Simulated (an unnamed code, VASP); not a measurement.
# Cross-check of Ba7Al24Si25O93 (glassy 57SiO2-27Al2O3-16BaO (mol %)) between VASP and the unnamed code

Aim: how closely do two programs agree when they are given the same cell, functional and k mesh? The cell is taken from a series of runs on this material, whose earlier steps may have relaxed, scaled, displaced or heated it; both programs get it as it stands.

Method: plane waves, with VASP 6.6.1 beside it; PBE, in the unnamed code.

**1. Starting point**

The cell holds 149 atoms: 25 Si, 24 Al, 7 Ba and 93 O. Cell: a = 12.514 Å, b = 12.514 Å, c = 12.514 Å, α = 90.0°, β = 90.0°, γ = 90.0°. As first built, before any earlier steps moved the atoms or strained the cell (in the runner's words): 149 atoms (25 Si, 24 Al, 7 Ba, 93 O) placed at random at 3.22 g/cm^3, melted at 4000 K for 10 ps at fixed volume with the Morse and Coulomb pair potential with partial charges (Pedone, Malavasi, Menziani, Cormack and Segre, J. Phys. Chem. B 110, 11780 (2006)). Quenched from 4000 K to 300 K at 25 K/ps and fixed volume, held 5 ps. The cell carries charge −1.

**2. The unnamed code: single point, PBE**

The unnamed code runs on its PAW soft_1 files.

A single point takes one fixed geometry, so differences don't come from the geometry; what else differs is listed under the comparison.

File input.yaml:

```yaml
crystal:
  lattice:
    - [12.514, 0.0, 0.0]
    - [0.0, 12.514, 0.0]
    - [0.0, 0.0, 12.514]
  atoms:
    - { symbol: Si, position: [0.63595, 0.24292, 0.01144] }
    - { symbol: Si, position: [0.48542, 0.49517, 0.3893] }
    - { symbol: Si, position: [0.55634, 0.72908, 0.66907] }
    - { symbol: Si, position: [0.19257, 0.25038, 0.42614] }
    - { symbol: Si, position: [0.6051, 0.39193, 0.81355] }
    - { symbol: Si, position: [0.8814, 0.71947, 0.89269] }
    - { symbol: Si, position: [0.62596, 0.36972, 0.55334] }
    - { symbol: Si, position: [0.84748, 0.12057, 0.99257] }
    - { symbol: Si, position: [0.25634, 0.77467, 0.85317] }
    - { symbol: Si, position: [0.65286, 0.83238, 0.86434] }
    - { symbol: Si, position: [0.76885, 0.51637, 0.96077] }
    - { symbol: Si, position: [0.40273, 0.89451, 0.56411] }
    - { symbol: Si, position: [0.14654, 0.55725, 0.92385] }
    - { symbol: Si, position: [0.23857, 0.71058, 0.20322] }
    - { symbol: Si, position: [0.45682, 0.066, 0.73657] }
    - { symbol: Si, position: [0.26707, 0.60447, 0.41721] }
    - { symbol: Si, position: [0.2919, 0.22594, 0.64595] }
    - { symbol: Si, position: [0.11391, 0.96025, 0.90949] }
    - { symbol: Si, position: [0.1098, 0.14839, 0.76942] }
    - { symbol: Si, position: [0.4795, 0.35584, 0.17168] }
    - { symbol: Si, position: [0.83018, 0.13511, 0.31432] }
    - { symbol: Si, position: [0.24247, 0.73303, 0.62058] }
    - { symbol: Si, position: [0.35052, 0.54145, 0.04453] }
    - { symbol: Si, position: [0.98967, 0.95418, 0.28084] }
    - { symbol: Si, position: [0.9938, 0.75813, 0.67096] }
    - { symbol: Al, position: [0.83339, 0.38358, 0.3935] }
    - { symbol: Al, position: [0.8756, 0.21911, 0.73785] }
    - { symbol: Al, position: [0.28524, 0.1726, 0.20039] }
    - { symbol: Al, position: [0.21136, 0.94835, 0.14995] }
    - { symbol: Al, position: [0.78399, 0.54308, 0.17466] }
[... 113 atom lines left out ...]
    - { symbol: O, position: [0.4804, 0.92493, 0.04644] }
    - { symbol: O, position: [0.9054, 0.69692, 0.59727] }
    - { symbol: O, position: [0.29152, 0.24845, 0.51691] }
    - { symbol: O, position: [0.62976, 0.82698, 0.3656] }
    - { symbol: O, position: [0.15847, 0.36653, 0.38568] }
    - { symbol: O, position: [0.76078, 0.03275, 0.35181] }
total_charge: -1
kpoints:
  mp_grid: { grid: [1, 1, 1] }
hamiltonian:
  xc: pbe
  pseudopotentials: { kind: paw, paw: { folder: soft_1 } }
scf:
  occupations: { method: fermi_dirac, width: 0.01 }
  lower_state_search: "off"
output:
  forces: true
  stress: true
  populations: true
  dos:
    method: { smearing: { sigma: 0.15 } }
    de: 0.1
    projected: { site_lists: { Al: [Al], Ba: [Ba], O: [O], Si: [Si] } }
  eigenvalues: true
  write_density: true
  write_potential: true
  volumetric_format: npy
magnetization:
  spin_polarized: true
  initial_magnetization: 1
```

The run is started by

```sh
$ dft run input.yaml --threads 8 --pin off --max-ram 15872MiB --backend cpu --events-out ev --progress --plain --runs-dir out
```

Numbers of over 12 decimals in the logs are rounded to 6 here.

What it wrote:

```text
Engine: dft, x86_64-unknown-linux-gnu
Pseudopotentials: kind: paw
Pseudopotential: Si, paw, valence charge 4, recommended cutoff 420 eV (normal), soft_1/Si.paw
Pseudopotential: Al, paw, valence charge 3, recommended cutoff 420 eV (normal), soft_1/Al.paw
Pseudopotential: Ba, paw, valence charge 10, recommended cutoff 420 eV (normal), soft_1/Ba.paw
Pseudopotential: O, paw, valence charge 6, recommended cutoff 420 eV (normal), soft_1/O.paw
Functional definition: PBE
  parameter kappa = 0.804
  parameter beta = 0.066725
  exchange = pbe_x(kappa = kappa, mu = beta*pi^2/3)
  correlation = pbe_c(beta = beta)
Crystal: 149 atoms, lattice volume = 1959.695 Å³
Basis set: ecut = 420 eV, 38401 PW (Γ), exchange–correlation on 180×180×180 points (8 copies of the dense FFT grid, shifted against one another)
Bands: 550, of which v1, the nominal top of the filled ones, is band 401 counted from 1 (400 counted from 0)
Symmetry: 1 space group operations
Space group: P1 (ITA 1), of the structure as read, at distance tolerance 1.3e-4 Å
Magnetic group: BNS 1.1 (UNI 1), of the structure as read, at distance tolerance 1.3e-4 Å
k-points: 1
Non-local potential: Si, projectors of the file, l = 0: 2, l = 1: 2, l = 2: 1
Non-local potential: Al, projectors of the file, l = 0: 2, l = 1: 2, l = 2: 1
Non-local potential: Ba, projectors of the file, l = 0: 3, l = 1: 2, l = 2: 2, l = 3: 2
Non-local potential: O, projectors of the file, l = 0: 2, l = 1: 2, l = 2: 1
PAW form: soft (Blöchl's): semilocal exchange-correlation on the pseudo side does not see the compensation charge
PAW one-centre angular grid: Si, 110 points (default); XC on 64 Gauss nodes
PAW one-centre angular grid: Al, 110 points (default); XC on 64 Gauss nodes
PAW one-centre angular grid: Ba, 194 points (default); XC on 64 Gauss nodes
PAW one-centre angular grid: O, 110 points (default); XC on 64 Gauss nodes
Initial density: superposition of atomic densities (chi_scale 0.1, normalization cell, long waves 26 % of neutral atoms scaled as one to the charged cell's electrons (reshape's long-wave potential 1.26 eV rms, cloud 2.81 Å wide))
Starting moments: Σ|m| = 1 μB on 149 of 149 sites
Initial wavefunctions: pseudopotential atomic-orbital guess
Functional: x = pbe(κ = 0.804, μ = 0.219515), c = pbe(β = 0.066725)
SCF iter   1: F=—  HF=-123476.731803 eV  |F-HF|=—  |Δ(HF+E_count)|=         —  Δρ=5.17e-2 (↑5.14e-2 ↓5.17e-2)  dr2=2.69e2  dr2_m=9.27e-2  M=1.000 μB ∫|m|=1.045 μB  β_m=1.00  ethr=3.10e-3  ⟨swp⟩=8.0  Hψ=5368  notcnv=0  defer=272
preconditioner: auto → Resta (q_TF=auto, 2.350 Å⁻¹)  ε∞=3.8  [insulator: Δε(μ)=0.598 eV  Ē_g=14.001 eV  σ=0.010 eV  W_gap=1.00  n_scr=436 (ndim 8)  ℏωp=23.5 eV  f_vac=0.012  D(μ)=0.00/eV (n_scr^D=0)  ε∞_Penn≈3.8]
spin=Collinear: Resta preconditioning applied to the charge; magnetization (m = ρ↑ − ρ↓) channel mixes plain (no charge-response kernel on spin).
SCF iter   2: F=—  HF=-123424.407953 eV  |F-HF|=—  |Δ(HF+E_count)|=         —  Δρ=2.61e-2 (↑2.61e-2 ↓2.60e-2)  dr2=9.62e1  dr2_m=1.48e-2  M=1.000 μB ∫|m|=1.049 μB  β_m=0.30  ethr=3.10e-3  ⟨swp⟩=3.0  Hψ=2064  notcnv=0  defer=285
Mixer restart at iter 2: flushing history
SCF iter   3: F=—  HF=-123408.776702 eV  |F-HF|=—  |Δ(HF+E_count)|=    1.56e1  Δρ=1.78e-2 (↑1.78e-2 ↓1.78e-2)  dr2=4.71e1  dr2_m=9.45e-3  M=1.000 μB ∫|m|=1.043 μB  β_m=0.30  ethr=3.10e-3  ⟨swp⟩=3.5  Hψ=2034  notcnv=0  defer=288
SCF iter   4: F=—  HF=-123397.149099 eV  |F-HF|=—  |Δ(HF+E_count)|=    1.16e1  Δρ=9.60e-3 (↑9.60e-3 ↓9.34e-3)  dr2=6.37e0  dr2_m=4.66e-2  M=0.714 μB ∫|m|=0.789 μB  β_m=0.30  ethr=3.10e-3  ⟨swp⟩=3.5  Hψ=1893  notcnv=0  defer=287
SCF iter   5: F=—  HF=-123396.118436 eV  |F-HF|=—  |Δ(HF+E_count)|=    1.03e0  Δρ=3.82e-3 (↑3.82e-3 ↓3.58e-3)  dr2=1.56e0  dr2_m=2.25e-2  M=0.832 μB ∫|m|=0.873 μB  β_m=0.30  ethr=7.95e-4  ⟨swp⟩=4.5  Hψ=1351  notcnv=0  defer=287
SCF iter   6: F=—  HF=-123396.041063 eV  |F-HF|=—  |Δ(HF+E_count)|=   7.74e-2  Δρ=2.18e-3 (↑2.18e-3 ↓1.83e-3)  dr2=3.44e-1  dr2_m=1.12e-2  M=0.828 μB ∫|m|=0.863 μB  β_m=0.30  ethr=1.95e-4  ⟨swp⟩=5.0  Hψ=2410  notcnv=0  defer=289
SCF iter   7: F=—  HF=-123396.095169 eV  |F-HF|=—  |Δ(HF+E_count)|=   5.41e-2  Δρ=7.63e-4 (↑7.63e-4 ↓6.91e-4)  dr2=2.75e-2  dr2_m=3.94e-3  M=0.880 μB ∫|m|=0.909 μB  β_m=0.30  ethr=4.29e-5  ⟨swp⟩=7.0  Hψ=1649  notcnv=0  defer=289
Mixer restart at iter 7: flushing history
spin-set hold released at iteration 7 (site moments contracting): the magnetisation degrees of freedom join the quasi-Newton model from the next iteration; the mixer history was flushed
SCF iter   8: F=—  HF=-123396.108153 eV  |F-HF|=—  |Δ(HF+E_count)|=   1.30e-2  Δρ=5.88e-4 (↑5.88e-4 ↓4.99e-4)  dr2=1.67e-2  dr2_m=2.33e-3  M=0.861 μB ∫|m|=0.891 μB  β_m=0.65  ethr=3.44e-6  ⟨swp⟩=3.0  Hψ=1647  notcnv=0  defer=289
[...]
--- Löwdin populations: 149 sites ---
  site symbol       q [e]    m [muB]
     0     Si      2.3422     0.0008
     1     Si      2.3201     0.0006
     2     Si      2.3155     0.0003
     3     Si      2.3996     0.0003
     4     Si      2.3261     0.0006
     5     Si      2.3212     0.0008
     6     Si      2.3396     0.0005
     7     Si      2.3358     0.0005
     8     Si      2.3145     0.0002
     9     Si      2.3175     0.0004
    10     Si      2.3395     0.0007
    11     Si      2.3827     0.0003
    12     Si      2.3542     0.0003
    13     Si      2.3695     0.0004
    14     Si      2.3305     0.0004
    15     Si      2.3325     0.0005
    16     Si      2.3691     0.0005
    17     Si      2.3269     0.0003
    18     Si      2.3571     0.0005
    19     Si      2.3500     0.0010
    20     Si      2.3593     0.0006
    21     Si      2.3063     0.0005
    22     Si      2.3600     0.0006
    23     Si      2.3947     0.0005
[...]
141      O      6.8425     0.0003
   142      O      6.7739     0.0001
   143      O      6.9568     0.0001
   144      O      6.8629     0.0002
   145      O      6.7974     0.0003
   146      O      6.9406     0.0002
   147      O      6.8512     0.0003
   148      O      6.8088     0.0003
  spilling = 0.011796 (of n_electrons = 801.000000)
```

Wall time 56 s (8 threads of Intel Xeon Platinum 8581C at 2.30GHz (Emerald Rapids), shared host); peak memory 5.4 GiB.

Reading the cycles: dr2 is the Hartree energy of the density residual (eV), the measure of convergence; HF is the Harris–Foulkes estimate of the energy, which meets the free energy F at convergence.

**3. VASP: single point, PBE**

The same cell, functional, mesh and smearing now go to VASP, with its own data sets.

Lines of VASP's logs that name or quote its potential files are left out.

File INCAR:

```
SYSTEM = Ba7Al24Si25O93
PREC = Accurate
ENCUT = 600
EDIFF = 1E-06
NELM = 200
ISMEAR = -1
SIGMA = 0.01
LREAL = Auto
ALGO = Normal
GGA = PE
NELECT = 801
NBANDS = 504
ISPIN = 2
MAGMOM = 0 0 0 0 0 0 0 0 0 0 0 0 0 0 0 0 0 0 0 0 0 0 0 0 0 0 0 0 0 0 0 0 0 0 0 0 0 0 0 0 0 0 0 0 0 0 0 0 0 0 0 0 0 0 0 0 0 0 0 0 0 0 0 0 0 0 0 0 0 0 0 0 0 0 0 0 0 0 0 0 0 0 0 0 0 0 0 0 0 0 0 0 0 0 0 0 0 0 0 0 0 0 0 0 0 0 0 0 0 0 0 0 0 0 0 0 0 0 0 0 0 0 0 0 0 0 0 0 0 0 0 0 0 0 0 0 0 0 0 0 0 0 0 0 0 0 0 0 0
LORBIT = 11
LWAVE = .FALSE.
LCHARG = .FALSE.
ISIF = 2
LASPH = .TRUE.
GGA_COMPAT = .FALSE.
```

File POSCAR:

```
Ba7Al24Si25O93
1.0
   12.5140000000      0.0000000000      0.0000000000
    0.0000000000     12.5140000000      0.0000000000
    0.0000000000      0.0000000000     12.5140000000
Si Al Ba O
25 24 7 93
Direct
    0.6359500000      0.2429200000      0.0114400000
    0.4854200000      0.4951700000      0.3893000000
    0.5563400000      0.7290800000      0.6690700000
    0.1925700000      0.2503800000      0.4261400000
    0.6051000000      0.3919300000      0.8135500000
    0.8814000000      0.7194700000      0.8926900000
    0.6259600000      0.3697200000      0.5533400000
    0.8474800000      0.1205700000      0.9925700000
    0.2563400000      0.7746700000      0.8531700000
    0.6528600000      0.8323800000      0.8643400000
    0.7688500000      0.5163700000      0.9607700000
    0.4027300000      0.8945100000      0.5641100000
    0.1465400000      0.5572500000      0.9238500000
    0.2385700000      0.7105800000      0.2032200000
    0.4568200000      0.0660000000      0.7365700000
    0.2670700000      0.6044700000      0.4172100000
    0.2919000000      0.2259400000      0.6459500000
    0.1139100000      0.9602500000      0.9094900000
    0.1098000000      0.1483900000      0.7694200000
    0.4795000000      0.3558400000      0.1716800000
    0.8301800000      0.1351100000      0.3143200000
    0.2424700000      0.7330300000      0.6205800000
    0.3505200000      0.5414500000      0.0445300000
    0.9896700000      0.9541800000      0.2808400000
    0.9938000000      0.7581300000      0.6709600000
    0.8333900000      0.3835800000      0.3935000000
    0.8756000000      0.2191100000      0.7378500000
    0.2852400000      0.1726000000      0.2003900000
    0.2113600000      0.9483500000      0.1499500000
    0.7839900000      0.5430800000      0.1746600000
[... 113 atom lines left out ...]
    0.4804000000      0.9249300000      0.0464400000
    0.9054000000      0.6969200000      0.5972700000
    0.2915200000      0.2484500000      0.5169100000
    0.6297600000      0.8269800000      0.3656000000
    0.1584700000      0.3665300000      0.3856800000
    0.7607800000      0.0327500000      0.3518100000
```

File KPOINTS:

```
Automatic mesh
0
Gamma
1 1 1
0 0 0
```

The projector-augmented-wave data sets are Si, Al, Ba_sv and O (PBE family, release 64).

The run is started by

```sh
$ export OMP_NUM_THREADS=3
$ mpirun -np 1 vasp_gam
```

What it wrote:

```text
[banner, memory and clock lines left out]
running    1 mpi-ranks, on    1 nodes
[...]
Offloading initialized ...    1 GPUs detected
[...]
LDA part: xc-table for (Slater+PW92), standard interpolation
 POSCAR, INCAR and KPOINTS ok, starting setup
[...]
entering main loop
       N       E                     dE             d eps       ncg     rms          rms(c)
DAV:   1     0.786859613504E+04    0.78686E+04   -0.50708E+05  2048   0.175E+03
DAV:   2    -0.554548581686E+03   -0.84231E+04   -0.81418E+04  2512   0.390E+02
DAV:   3    -0.125878205288E+04   -0.70423E+03   -0.69935E+03  2376   0.119E+02
DAV:   4    -0.127785290841E+04   -0.19071E+02   -0.18988E+02  2456   0.194E+01
DAV:   5    -0.127866237358E+04   -0.80947E+00   -0.80896E+00  3000   0.335E+00BRMIX: very serious problems
 the old and the new charge density differ
 old charge density:   800.00000 new  801.00000
    0.889E+01
DAV:   6    -0.111478702614E+04    0.16388E+03   -0.73062E+02  2288   0.376E+01    0.382E+01
DAV:   7    -0.111540463181E+04   -0.61761E+00   -0.31374E+01  2480   0.844E+00    0.174E+01
DAV:   8    -0.111467762579E+04    0.72701E+00   -0.43075E+00  2368   0.378E+00    0.703E+00
DAV:   9    -0.111458465329E+04    0.92972E-01   -0.76829E-01  2400   0.233E+00    0.187E+00
[...]
DAV:  17    -0.111465985623E+04    0.39956E-05   -0.79226E-05  2416   0.200E-02    0.134E-02
DAV:  18    -0.111465985688E+04   -0.65293E-06   -0.34415E-05  2360   0.101E-02    0.905E-03
DAV:  19    -0.111465985708E+04   -0.19103E-06   -0.43801E-06  2056   0.347E-03
   1 F= -.11146599E+04 E0= -.11146530E+04  d E =-.137820E-01  mag=     0.0872
```

OUTCAR, selected parts (step 3):

```text
 magnetization (x)
# of ion       s       p       d       tot
------------------------------------------
    1        0.000   0.000   0.000   0.000
    2        0.000   0.000   0.000   0.000
    3        0.000   0.000   0.000   0.000
    4        0.000   0.000   0.000   0.000
    5        0.000   0.000   0.000   0.000
    6        0.000   0.000   0.000   0.000
    7        0.000   0.000   0.000   0.000
    8        0.000   0.000   0.000   0.000
    9        0.000   0.000   0.000   0.000
   10        0.000   0.000   0.000   0.000
   11        0.000   0.000   0.000   0.000
   12        0.000   0.000   0.000   0.000
   13        0.000   0.000   0.000   0.000
[...]
--------------------------------------------------
tot          0.028  -0.003   0.002   0.026

[... 2 further parts left out ...]
[key lines of the parts left out:]
E-fermi :   6.3582
```

This run allows spin, but its moments start at zero, where symmetry between the spins tends to hold them. Its electron count is odd, so without a moment it is a metal by construction. Harder data sets than Ba_sv exist (the GW ones), and pressures, volumes and forces can shift noticeably with them.

**4. Comparison**

Known differences besides the potentials themselves: the cutoff is 420 eV in the unnamed code and 600 eV in VASP (PREC = Accurate, projectors in real space). Total energies have different zeros and are not compared.

Compared:

```tsv
quantity	unnamed code	VASP	difference
total moment (μB)	0.08	0.09	0.00
```

Forces on 7 of the 149 atoms, those with the largest forces and the largest differences (eV/Å; atoms numbered as in POSCAR):

```tsv
atom	unnamed code x, y, z	VASP x, y, z
Ba50	0.002, 0.004, -0.005	-0.047, 0.219, 0.029
Ba52	-0.010, -0.003, -0.002	-0.047, 0.045, -0.135
Ba53	0.000, -0.005, 0.003	0.127, 0.056, 0.057
Ba55	-0.005, 0.005, -0.007	-0.043, 0.108, 0.161
Ba56	-0.001, -0.004, 0.000	0.109, 0.093, 0.109
O67	-0.002, -0.002, -0.003	-0.153, -0.022, 0.036
O122	0.001, -0.003, 0.001	0.041, -0.139, -0.032
```

The forces differ by 36 meV/Å r.m.s., where the r.m.s. force is 0.004 eV/Å in the unnamed code and 0.036 eV/Å in VASP: the atoms lie near their places of rest in the unnamed code, so a percentage would say little (all taken over all components). The cell carries a charge of -1 e against a uniform background, so its pressure also hangs on how the neutralising background is counted, and in a defect's cell a gap may be the spacing between its levels.

**5. What came out**

```yaml
r_m_s_force_difference_single_point_pbe: 36 meV/Å
```

**Reading.** The r.m.s. force difference is 36 meV/Å (single point, PBE), beyond the 12 meV/Å picked in this series as the mark of a large difference. The single point, PBE pair compares unlike magnetic states, so its differences don't measure the programs. What causes the difference of the single point, PBE pair stays open here. How closely two codes agree says nothing of how well the functional describes the real material.

[Lines on the potential files, build, host, timing and source positions are cut from VASP's logs without a mark.]

[Logs are printed without paths, hosts, clocks, repeated set-up lines and the standing remarks that a program may print on its own settings, such as how far it seeks lower states.]

[Hosts, paths, dates, database ids (printed as entryN), source tags and the programs' standing remarks are cut or masked in the printed files.]

[VASP runs that did not converge can be left out without a line of their own.]
